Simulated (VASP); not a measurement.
# Nb3Au2 (I4/mmm) in VASP: single point with r2SCAN

Aim: the single point of Nb3Au2 with r2SCAN.

All numbers are computed with VASP 6.6.1; they aren't measurements. Logs are shortened: lines on timing, memory, paths and dates and some standing lists are left out, and cuts for length are marked.

### 1 The cell of the first run

It takes space group I4/mmm (No. 139, tetragonal). Conventional cell: a = 3.401 Å, b = 3.401 Å, c = 15.304 Å, α = 90.00°, β = 90.00°, γ = 90.00°. Nb (site symmetry 4mm) has 5 Au at 2.84 to 3.07 Å and 9 Nb at 2.85 to 3.40 Å within 3.7 Å. Nb (site symmetry 4/mmm) has 12 Nb at 2.85 to 3.40 Å and 2 Au at 3.05 Å within 3.8 Å. Au (site symmetry 4mm) has 6 Nb at 2.84 to 3.07 Å and 8 Au at 2.86 to 3.40 Å within 3.7 Å.

### 2 Single point, r2SCAN

POSCAR

```
Nb3Au2
1.0
   -1.7004706733      1.7004706733      7.6518335598
    1.7004706733     -1.7004706733      7.6518335598
    1.7004706733      1.7004706733     -7.6518335598
Nb Au
3 2
Direct
    0.3996849192      0.3996849192      0.0000000000
    0.6003150808      0.6003150808      0.0000000000
    0.0000000000      0.0000000000      0.0000000000
    0.1993379027      0.1993379027      0.0000000000
    0.8006620973      0.8006620973      0.0000000000
```

INCAR.step1

```
SYSTEM = Nb3Au2
PREC     = Accurate       ! precision mode
ENCUT    = 520            ! plane-wave cutoff, eV
ISMEAR   = -1             ! smearing method
SIGMA    = 0.1            ! smearing width, eV
LREAL    = .False.        ! projectors in reciprocal space
LASPH    = .True.         ! aspherical terms in the spheres
NELM     = 60             ! most SCF steps
NBANDS   = 38             ! bands
GGA      = PE             ! functional
ALGO     = Normal         ! electronic algorithm
EDIFF    = 1E-4           ! SCF threshold, eV
LWAVE    = .True.         ! write WAVECAR
LCHARG   = .False.        ! write CHGCAR
```

INCAR.step2

```
SYSTEM = Nb3Au2
PREC     = Accurate       ! precision mode
ENCUT    = 520            ! plane-wave cutoff, eV
EDIFF    = 1E-7           ! SCF threshold, eV
ISMEAR   = -1             ! smearing method
SIGMA    = 0.1            ! smearing width, eV
LREAL    = .False.        ! projectors in reciprocal space
LASPH    = .True.         ! aspherical terms in the spheres
NELM     = 60             ! most SCF steps
ALGO     = Normal         ! electronic algorithm
ISIF     = 2              ! what is computed and relaxed
LWAVE    = .False.        ! write WAVECAR
LCHARG   = .True.         ! write CHGCAR
METAGGA  = R2SCAN         ! meta-GGA
LMIXTAU  = .True.       
LELF     = .True.         ! ELF
LVHAR    = .True.       
NBANDS   = 38             ! bands
ISTART   = 1
```

KPOINTS

```
Automatic mesh
0
Gamma
  8 8 8
  0 0 0
```

Potentials or basis: VASP PAW PBE potentials, release 64 (Nb_sv, Au).

Launch:

```console
$ cat potpaw_PBE.64/Nb_sv/POTCAR potpaw_PBE.64/Au/POTCAR > POTCAR
$ cp INCAR.step1 INCAR
$ mpirun -np 1 vasp_std > vasp.out
$ cp INCAR.step2 INCAR
$ mpirun -np 1 vasp_std > vasp.out
```

OUTCAR:

```text
SYSTEM = Nb3Au2
   PREC = Accurate
   ENCUT = 520
   EDIFF = 1E-7
   ISMEAR = -1
   LREAL = .False.
   LASPH = .True.
   NELM = 60
   ISIF = 2
   METAGGA = R2SCAN
   ISTART = 1

 ion  position               nearest neighbor table
   1  0.400  0.400  0.000-   5 2.84   5 2.84   5 2.84   5 2.84   3 2.85   3 2.85   3 2.85   3 2.85
                             4 3.07
   2  0.600  0.600  0.000-   4 2.84   4 2.84   4 2.84   4 2.84   3 2.85   3 2.85   3 2.85   3 2.85
                             5 3.07
   3  0.000  0.000  0.000-   2 2.85   2 2.85   2 2.85   1 2.85   2 2.85   1 2.85   1 2.85   1 2.85
                             4 3.05   5 3.05
   4  0.199  0.199  0.000-   2 2.84   2 2.84   2 2.84   2 2.84   5 2.86   5 2.86   5 2.86   5 2.86
                             3 3.05   1 3.07
   5  0.801  0.801  0.000-   1 2.84   1 2.84   1 2.84   1 2.84   4 2.86   4 2.86   4 2.86   4 2.86
                             3 3.05   2 3.07

  LATTYP: Found a body centered tetragonal cell.
 ALAT       =     3.4009413466
 C/A-ratio  =     4.4998327110

  Lattice vectors:

 A1 = (  -1.7004706733,   1.7004706733,   7.6518335598)
 A2 = (   1.7004706733,  -1.7004706733,   7.6518335598)
 A3 = (   1.7004706733,   1.7004706733,  -7.6518335598)

Analysis of symmetry for initial positions (statically):
=====================================================================
 Subroutine PRICEL returns:
 Original cell was already a primitive cell.

 Routine SETGRP: Setting up the symmetry group for a
 body centered tetragonal supercell.

 Subroutine GETGRP returns: Found 16 space group operations
 (whereof 16 operations were pure point group operations)
 out of a pool of 16 trial point group operations.

The static configuration has the point symmetry D_4h.

Analysis of symmetry for dynamics (positions and initial velocities):
=====================================================================
 Subroutine PRICEL returns:
 Original cell was already a primitive cell.

 Routine SETGRP: Setting up the symmetry group for a
 body centered tetragonal supercell.

 Subroutine GETGRP returns: Found 16 space group operations
 (whereof 16 operations were pure point group operations)
 out of a pool of 16 trial point group operations.

The dynamic configuration has the point symmetry D_4h.

 Subroutine INISYM returns: Found 16 space group operations
 (whereof 16 operations are pure point group operations),
 and found     1 'primitive' translations

----------------------------------------------------------------------------------------

                                     Primitive cell

  volume of cell :      88.5042

  direct lattice vectors                    reciprocal lattice vectors
    -1.700470673  1.700470673  7.651833560     0.000000000  0.294036238  0.065343815
     1.700470673 -1.700470673  7.651833560     0.294036238  0.000000000  0.065343815
     1.700470673  1.700470673 -7.651833560     0.294036238  0.294036238  0.000000000

  length of vectors
     8.020832740  8.020832740  8.020832740     0.301209435  0.301209435  0.415830036

  position of ions in fractional coordinates (direct lattice)
     0.399684919  0.399684919  0.000000000
     0.600315081  0.600315081  0.000000000
     0.000000000  0.000000000  0.000000000
     0.199337903  0.199337903  0.000000000
     0.800662097  0.800662097  0.000000000

  ion indices of the primitive-cell ions
   primitive index   ion index
                 1           1
                 2           2
                 3           3
                 4           4
                 5           5

----------------------------------------------------------------------------------------

 KPOINTS: Automatic mesh

Automatic generation of k-mesh.
 Grid dimensions read from file:
 generate k-points for:    8    8    8

 Generating k-lattice:

  Cartesian coordinates                     Fractional coordinates (reciprocal lattice)
     0.000000000  0.036754530  0.008167977     0.125000000  0.000000000  0.000000000
     0.036754530  0.000000000  0.008167977     0.000000000  0.125000000  0.000000000
     0.036754530  0.036754530  0.000000000     0.000000000  0.000000000  0.125000000

  Length of vectors
     0.037651179  0.037651179  0.051978754

  Shift w.r.t. Gamma in fractional coordinates (k-lattice)
     0.000000000  0.000000000  0.000000000

 Subroutine IBZKPT returns following result:
 ===========================================

 Found     59 irreducible k-points:

 Following reciprocal coordinates:
            Coordinates               Weight
  0.000000  0.000000  0.000000      1.000000
  0.125000  0.000000  0.000000      8.000000
  0.250000  0.000000  0.000000      8.000000
  0.375000  0.000000  0.000000      8.000000
  0.500000  0.000000  0.000000      4.000000
  0.125000  0.125000  0.000000      8.000000
[... 16 lines left out ...]
  0.250000  0.125000  0.125000     16.000000
  0.375000  0.125000  0.125000      8.000000
 [... further k-points ...]
   k-points           NKPTS =     59   k-points in BZ     NKDIM =     59   number of bands    NBANDS=     38
   number of dos      NEDOS =    301   number of ions     NIONS =      5
   total plane-waves  NPLWV = 216000
   dimension x,y,z NGX =    60 NGY =   60 NGZ =   60
   dimension x,y,z NGXF=   120 NGYF=  120 NGZF=  120
   ions per type =               3   2
   NGX,Y,Z   is equivalent  to a cutoff of  12.44, 12.44, 12.44 a.u.
   NGXF,Y,Z  is equivalent  to a cutoff of  24.87, 24.87, 24.87 a.u.
 SYSTEM =  Nb3Au2
   PREC   = accura    normal or accurate (medium, high low for compatibility)
   ISTART =      1    job   : 0-new  1-cont  2-samecut
   ICHARG =      0    charge: 1-file 2-atom 10-const
   ISPIN  =      1    spin polarized calculation?
   LNONCOLLINEAR =      F non collinear calculations
   LSORBIT =      F    spin-orbit coupling
   LASPH  =      T    aspherical Exc in radial PAW
   ENCUT  =  520.0 eV  38.22 Ry    6.18 a.u.  14.91 14.91 14.91*2*pi/ulx,y,z
   NELM   =     60;   NELMIN=  2; NELMDL=  0     # of ELM steps
   EDIFF  = 0.1E-06   stopping-criterion for ELM
   LREAL  =      F    real-space projection
   EDIFFG = 0.1E-05   stopping-criterion for IOM
   NSW    =      0    number of steps for IOM
   IBRION =     -1    ionic relax: 0-MD 1-quasi-New 2-CG
   NFREE  =      0    steps in history (QN), initial steepest desc. (CG)
   ISIF   =      2    stress and relaxation
   ISYM   =      2    0-nonsym 1-usesym 2-fastsym
   POTIM  = 0.5000    time-step for ionic-motion
   TEBEG  =    0.0;   TEEND  =   0.0 temperature during run
   PSTRESS=    0.0 pullay stress
   NELECT =      61.0000    total number of electrons
   NUPDOWN=      -1.0000    fix difference up-down
   EMIN   =  10.00;   EMAX   =-10.00  energy-range for DOS
   EFERMI =   0.00;   METHOD = LEGACY
   ISMEAR =    -1;   SIGMA  =   0.10  broadening in eV -4-tet -1-fermi 0-gaus
   EFERMI_NEDOS =   21; number of points for ismear=-14 and -15
   IALGO  =     38    algorithm
   IMIX   =      4    mixing-type and parameters
     AMIX     =   0.40;   BMIX     =  1.00
     AMIX_MAG =   1.60;   BMIX_MAG =  1.00
  volume/ion in A,a.u.               =      17.70       119.45
  Fermi-wavevector in a.u.,A,eV,Ry     =   1.446095  2.732723 28.452380  2.091191
  Thomas-Fermi vector in A             =   2.564202
   LORBIT       =      0    0 simple, 1 ext, 2 COOP (PROOUT), +10 PAW based schemes
   METAGGA = R2SCAN    functional components
   LHFCALC =     F    Hartree Fock is set to
   AEXX    =    0.0000 exact exchange contribution
   IVDW    =     0    specifies the selected vdW correction
   LEPSILON=     F    determine dielectric tensor
   LRPA    =     F    only Hartree local field effects (RPA)
 non-spin polarized calculation
  energy-cutoff  :      520.00
  volume of cell :       88.50
 maximum number of plane-waves:      2402
   NGX = 29   NGY = 29   NGZ = 29

 number of electron      60.9999998 magnetization

 Free energy of the ion-electron system (eV)
  ---------------------------------------------------
  ext. energy  EPLUGINS =         0.00000000
  ---------------------------------------------------
  free energy    TOTEN  =      -176.74625558 eV

  energy without entropy =     -176.64302321  energy(sigma->0) =     -176.69463939

 E-fermi :  10.8004     XC(G=0): -13.6342

 val. band max:       10.7822318733   @ k =  -0.3750   0.5000   0.3750
 cond. band min:      10.8069728514   @ k =  -0.2500  -0.3750   0.1250
 fundamental gap:      0.0247409781
 Fermi energy:        10.8004238462

 k-point     1 :       0.0000    0.0000    0.0000
  band No.  band energies     occupation
      1     -46.0703      2.00000
      2     -46.0142      2.00000
      3     -45.2066      2.00000
      4     -21.5340      2.00000
      5     -21.4474      2.00000
      6     -21.4474      2.00000
[... 30 lines left out ...]
     37      13.2698      0.00000
     38      13.3491      0.00000

 k-point     2 :       0.1250    0.0000    0.0000
  band No.  band energies     occupation
      1     -46.0639      2.00000
      2     -46.0121      2.00000
      3     -45.2091      2.00000
      4     -21.5895      2.00000
      5     -21.4262      2.00000
      6     -21.4246      2.00000
[... 30 lines left out ...]
     37      13.4739      0.00000
     38      14.3246      0.00000

 k-point     3 :       0.2500    0.0000    0.0000
  band No.  band energies     occupation
      1     -46.0482      2.00000
      2     -46.0068      2.00000
      3     -45.2154      2.00000
      4     -21.6690      2.00000
      5     -21.5434      2.00000
      6     -21.4299      2.00000
[... 30 lines left out ...]
     37      13.5565      0.00000
     38      14.2762      0.00000

 k-point     4 :       0.3750    0.0000    0.0000
  band No.  band energies     occupation
      1     -46.0322      2.00000
      2     -46.0016      2.00000
      3     -45.2221      2.00000
      4     -21.7206      2.00000
      5     -21.6593      2.00000
      6     -21.4725      2.00000
[... 30 lines left out ...]
     37      13.3711      0.00000
     38      14.4968      0.00000
[... 703 lines left out ...]
      4     -21.6300      2.00000
      5     -21.5977      2.00000
      6     -21.5237      2.00000
[... 30 lines left out ...]
     37      14.1349      0.00000
     38      14.1755      0.00000

 k-point    23 :       0.2500    0.1250    0.1250
  band No.  band energies     occupation
      1     -46.0225      2.00000
      2     -45.9946      2.00000
      3     -45.2168      2.00000
      4     -21.6854      2.00000
      5     -21.6116      2.00000
      6     -21.5660      2.00000
[... 30 lines left out ...]
     37      13.9683      0.00000
     38      14.4598      0.00000

 k-point    24 :       0.3750    0.1250    0.1250
  band No.  band energies     occupation
      1     -46.0180      2.00000
      2     -45.9925      2.00000
      3     -45.2171      2.00000
      4     -21.7089      2.00000
      5     -21.6278      2.00000
      6     -21.5941      2.00000
[... 30 lines left out ...]
     37      14.0688      0.00000
     38      14.4194      0.00000

 [... further k-points ...]
[... 5 lines left out ...]
  --------------------------------------------------------------------------------------
  -------------------------------------------------------------------------------------
  Total       -0.0689935     -0.0689935     -0.0567620      0.0000000      0.0000000      0.0000000
  in kB       -1.2489783     -1.2489783     -1.0275535      0.0000000      0.0000000      0.0000000
  external PRESSURE =      -1.1751700 kB  Pullay stress =       0.0000000 kB

 VOLUME and BASIS-vectors are now :
 -----------------------------------------------------------------------------
  energy-cutoff  :      520.00
  volume of cell :       88.50
      direct lattice vectors                 reciprocal lattice vectors
    -1.700470673  1.700470673  7.651833560     0.000000000  0.294036238  0.065343815
     1.700470673 -1.700470673  7.651833560     0.294036238  0.000000000  0.065343815
     1.700470673  1.700470673 -7.651833560     0.294036238  0.294036238  0.000000000

 POSITION                                       TOTAL-FORCE (eV/Angst)
 -----------------------------------------------------------------------------------
      0.00000      0.00000      6.11664        -0.000000     -0.000000      0.005461
      0.00000      0.00000      9.18702        -0.000000     -0.000000     -0.005461
      0.00000      0.00000      0.00000        -0.000000     -0.000000      0.000000
      0.00000      0.00000      3.05060         0.000000      0.000000     -0.026875
      0.00000      0.00000     12.25307         0.000000      0.000000      0.026875
 -----------------------------------------------------------------------------------
    total drift:                               -0.000000     -0.000000      0.000000

  FREE ENERGIE OF THE ION-ELECTRON SYSTEM (eV)
  ---------------------------------------------------
  free  energy   TOTEN  =      -176.7462555752 eV

  energy  without entropy=     -176.6430232095  energy(sigma->0) =     -176.69463939
```

Run time: 45 min. Hardware: 1 thread of Intel Xeon Platinum 8488C (Sapphire Rapids), shared host; peak memory 0.63 GiB.

What came out:

```yaml
Free_energy: -176.7463 eV
Pressure: -0.1 GPa
Largest_force: 0.027 eV/Å
```

Forces in eV/Å, atoms in the order of the input:
```
Nb   0.000  0.000  0.005
Nb   0.000  0.000 -0.005
Nb   0.000  0.000  0.000
Au   0.000  0.000 -0.027
Au   0.000  0.000  0.027
```

Caveat: the PAW data sets were made with another functional, which shifts forces and pressure a little; spin-orbit coupling is left out, which moves the levels of the heavy elements.
